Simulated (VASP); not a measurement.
# Al3Ir (P6_3/mmc) in VASP: single point with r2SCAN

Aim: the single point of Al3Ir with r2SCAN.

Everything below comes from runs of VASP 6.6.1. Logs are shortened: lines on timing, memory, paths and dates and some standing lists are left out, and cuts for length are marked.

### Step 1. The crystal as given

It takes space group P6_3/mmc (No. 194, hexagonal). The conventional cell has a = 4.272 Å, b = 4.272 Å, c = 7.742 Å, α = 90.00°, β = 90.00°, γ = 120.00°. Around Al (site symmetry -6m2) lie 3 Ir at 2.47 Å and 6 Al at 2.80 Å. Around Al (site symmetry 3m) lie 4 Ir at 2.55 to 2.80 Å and 7 Al at 2.63 to 2.80 Å. Ir (site symmetry -6m2) is surrounded by 11 Al at 2.47 to 2.80 Å.

The cell comes from a database or a generator and needn't be the stable form of this composition.

### Step 2. Single point, r2SCAN

Input file POSCAR:

```
Al3Ir
1.0
    4.2717140396      0.0000000000      0.0000000000
   -2.1358570198      3.6994128760      0.0000000000
    0.0000000000      0.0000000000      7.7418084212
Al Ir
6 2
Direct
    0.0000000000      0.0000000000      0.2500000000
    0.0000000000      0.0000000000      0.7500000000
    0.3333333333      0.6666666667      0.5798766712
    0.6666666667      0.3333333333      0.0798766712
    0.6666666667      0.3333333333      0.4201233288
    0.3333333333      0.6666666667      0.9201233288
    0.3333333333      0.6666666667      0.2500000000
    0.6666666667      0.3333333333      0.7500000000
```

Input file INCAR.step1:

```
SYSTEM = Al3Ir
PREC = Accurate ; ENCUT = 520
ISMEAR = 0 ; SIGMA = 0.1
LREAL = .False. ; LASPH = .True.
NELM = 100 ; NBANDS = 28
GGA = PE ; ALGO = Normal
EDIFF = 1E-4 ; LWAVE = .True.
LCHARG = .False.
```

Input file INCAR.step2:

```
SYSTEM = Al3Ir
PREC = Accurate ; ENCUT = 520
EDIFF = 1E-6 ; ISMEAR = 0
SIGMA = 0.1 ; LREAL = .False.
LASPH = .True. ; NELM = 100
ALGO = Normal ; ISIF = 2
LWAVE = .False. ; LCHARG = .True.
METAGGA = R2SCAN ; LMIXTAU = .True.
LELF = .True. ; LVHAR = .True.
NBANDS = 28 ; ISTART = 1
```

Input file KPOINTS:

```
regular mesh
0
Gamma
  12 12 6
  0 0 0
```

Potentials or basis: VASP PAW PBE potentials, release 64 (Al, Ir).

The run is started by

```
$ cat potpaw_PBE.64/Al/POTCAR potpaw_PBE.64/Ir/POTCAR > POTCAR
$ cp INCAR.step1 INCAR
$ mpirun -np 1 vasp_std > vasp.out
$ cp INCAR.step2 INCAR
$ mpirun -np 1 vasp_std > vasp.out
```

OUTCAR:

```text
SYSTEM = Al3Ir
   PREC = Accurate
   ENCUT = 520
   EDIFF = 1E-6
   ISMEAR = 0
   LREAL = .False.
   LASPH = .True.
   NELM = 100
   ISIF = 2
   METAGGA = R2SCAN
   ISTART = 1

 ion  position               nearest neighbor table
   1  0.000  0.000  0.250-   7 2.47   7 2.47   7 2.47   4 2.80   5 2.80   5 2.80   4 2.80   5 2.80
                             4 2.80
   2  0.000  0.000  0.750-   8 2.47   8 2.47   8 2.47   3 2.80   6 2.80   3 2.80   6 2.80   3 2.80
                             6 2.80
   3  0.333  0.667  0.580-   7 2.55   6 2.63   5 2.76   5 2.76   5 2.76   2 2.80   8 2.80   8 2.80
                             2 2.80   2 2.80   8 2.80
   4  0.667  0.333  0.080-   8 2.55   5 2.63   6 2.76   6 2.76   6 2.76   7 2.80   1 2.80   7 2.80
                             1 2.80   1 2.80   7 2.80
   5  0.667  0.333  0.420-   8 2.55   4 2.63   3 2.76   3 2.76   3 2.76   7 2.80   1 2.80   7 2.80
                             1 2.80   1 2.80   7 2.80
   6  0.333  0.667  0.920-   7 2.55   3 2.63   4 2.76   4 2.76   4 2.76   2 2.80   8 2.80   8 2.80
                             2 2.80   2 2.80   8 2.80
   7  0.333  0.667  0.250-   1 2.47   1 2.47   1 2.47   6 2.55   3 2.55   4 2.80   5 2.80   4 2.80
                             5 2.80   4 2.80   5 2.80
   8  0.667  0.333  0.750-   2 2.47   2 2.47   2 2.47   5 2.55   4 2.55   6 2.80   3 2.80   6 2.80
                             3 2.80   6 2.80   3 2.80

  LATTYP: Found a hexagonal cell.
 ALAT       =     4.2717140396
 C/A-ratio  =     1.8123423875

  Lattice vectors:

 A1 = (   4.2717140396,   0.0000000000,   0.0000000000)
 A2 = (  -2.1358570198,   3.6994128760,   0.0000000000)
 A3 = (   0.0000000000,   0.0000000000,   7.7418084212)

Analysis of symmetry for initial positions (statically):
=====================================================================
 Subroutine PRICEL returns:
 Original cell was already a primitive cell.

 Routine SETGRP: Setting up the symmetry group for a
 hexagonal supercell.

 Subroutine GETGRP returns: Found 24 space group operations
 (whereof 12 operations were pure point group operations)
 out of a pool of 24 trial point group operations.

The static configuration has the point symmetry D_3d.
 The point group associated with its full space group is D_6h.

Analysis of symmetry for dynamics (positions and initial velocities):
=====================================================================
 Subroutine PRICEL returns:
 Original cell was already a primitive cell.

 Routine SETGRP: Setting up the symmetry group for a
 hexagonal supercell.

 Subroutine GETGRP returns: Found 24 space group operations
[... 119 lines left out ...]
   NSW    =      0    number of steps for IOM
   IBRION =     -1    ionic relax: 0-MD 1-quasi-New 2-CG
   NFREE  =      0    steps in history (QN), initial steepest desc. (CG)
   ISIF   =      2    stress and relaxation
   ISYM   =      2    0-nonsym 1-usesym 2-fastsym
   POTIM  = 0.5000    time-step for ionic-motion
   TEBEG  =    0.0;   TEEND  =   0.0 temperature during run
   PSTRESS=    0.0 pullay stress
   NELECT =      36.0000    total number of electrons
   NUPDOWN=      -1.0000    fix difference up-down
   EMIN   =  10.00;   EMAX   =-10.00  energy-range for DOS
   EFERMI =   0.00;   METHOD = LEGACY
   ISMEAR =     0;   SIGMA  =   0.10  broadening in eV -4-tet -1-fermi 0-gaus
   EFERMI_NEDOS =   21; number of points for ismear=-14 and -15
   IALGO  =     38    algorithm
   IMIX   =      4    mixing-type and parameters
     AMIX     =   0.40;   BMIX     =  1.00
     AMIX_MAG =   1.60;   BMIX_MAG =  1.00
  volume/ion in A,a.u.               =      15.29       103.20
  Fermi-wavevector in a.u.,A,eV,Ry     =   1.088888  2.057700 16.132115  1.185677
  Thomas-Fermi vector in A             =   2.225079
   LORBIT       =      0    0 simple, 1 ext, 2 COOP (PROOUT), +10 PAW based schemes
   METAGGA = R2SCAN    functional components
   LHFCALC =     F    Hartree Fock is set to
   AEXX    =    0.0000 exact exchange contribution
   IVDW    =     0    specifies the selected vdW correction
   LEPSILON=     F    determine dielectric tensor
   LRPA    =     F    only Hartree local field effects (RPA)
 non-spin polarized calculation
 Gauss-broadening in eV      SIGMA  =   0.10
  energy-cutoff  :      520.00
  volume of cell :      122.34
 maximum number of plane-waves:      3348
 NGX is ok and might be reduce to    32
   NGX = 15   NGY = 15   NGZ = 29

 number of electron      35.9999999 magnetization

 Free energy of the ion-electron system (eV)
  ---------------------------------------------------
  ext. energy  EPLUGINS =         0.00000000
  ---------------------------------------------------
  free energy    TOTEN  =      -151.25293025 eV

  energy without entropy =     -151.24372878  energy(sigma->0) =     -151.24832952

 E-fermi :   9.3503     XC(G=0): -11.9139

 val. band max:        9.3467065940   @ k =   0.2500   0.1667   0.0000
 cond. band min:       9.3504131281   @ k =   0.5000   0.0000   0.0000
 fundamental gap:      0.0037065341
 Fermi energy:         9.3502795312

 k-point     1 :       0.0000    0.0000    0.0000
  band No.  band energies     occupation
      1      -3.1694      2.00000
      2      -1.2040      2.00000
      3       0.3573      2.00000
      4       3.1324      2.00000
      5       3.6877      2.00000
      6       3.6877      2.00000
[... 733 lines left out ...]
     27      14.4057      0.00000
     28      14.7622      0.00000

 [... further k-points ...]
[... 5 lines left out ...]
  --------------------------------------------------------------------------------------
  -------------------------------------------------------------------------------------
  Total       -0.2336384     -0.2336384     -0.2288796      0.0000000      0.0000000      0.0000000
  in kB       -3.0596896     -3.0596896     -2.9973699      0.0000000      0.0000000      0.0000000
  external PRESSURE =      -3.0389164 kB  Pullay stress =       0.0000000 kB

 VOLUME and BASIS-vectors are now :
 -----------------------------------------------------------------------------
  energy-cutoff  :      520.00
  volume of cell :      122.34
      direct lattice vectors                 reciprocal lattice vectors
     4.271714040  0.000000000  0.000000000     0.234098067  0.135156582  0.000000000
    -2.135857020  3.699412876  0.000000000     0.000000000  0.270313164  0.000000000
     0.000000000  0.000000000  7.741808421     0.000000000  0.000000000  0.129168787

 POSITION                                       TOTAL-FORCE (eV/Angst)
 -----------------------------------------------------------------------------------
      0.00000      0.00000      1.93545         0.000000      0.000000      0.000000
      0.00000      0.00000      5.80636        -0.000000      0.000000      0.000000
     -0.00000      2.46628      4.48929        -0.000000     -0.000000      0.012294
      2.13586      1.23314      0.61839         0.000000      0.000000      0.012294
      2.13586      1.23314      3.25251         0.000000      0.000000     -0.012294
     -0.00000      2.46628      7.12342        -0.000000     -0.000000     -0.012294
     -0.00000      2.46628      1.93545        -0.000000      0.000000      0.000000
      2.13586      1.23314      5.80636        -0.000000     -0.000000      0.000000
 -----------------------------------------------------------------------------------
    total drift:                               -0.000000      0.000000      0.000000

  FREE ENERGIE OF THE ION-ELECTRON SYSTEM (eV)
  ---------------------------------------------------
  free  energy   TOTEN  =      -151.2529302541 eV

  energy  without entropy=     -151.2437287767  energy(sigma->0) =     -151.24832952
```

It took 11 min on 1 thread of Intel Xeon Platinum 8259CL at 2.50GHz (Skylake/Cascade Lake), shared host; peak memory 0.4 GiB.

Results:

```
Free energy            : -151.2529 eV
Pressure               : -0.3 GPa
Largest force          : 0.012 eV/Å
Band gap on the k mesh : none (metal or under the smearing width)
```

Forces in eV/Å, atoms in the order of the input:
```
Al   0.000  0.000  0.000
Al   0.000  0.000  0.000
Al   0.000  0.000  0.012
Al   0.000  0.000  0.012
Al   0.000  0.000 -0.012
Al   0.000  0.000 -0.012
Ir   0.000  0.000  0.000
Ir   0.000  0.000  0.000
```

Caveat: the PAW data sets were made with another functional, which shifts forces and pressure a little. Spin-orbit coupling is left out, which matters for the levels of Ir.
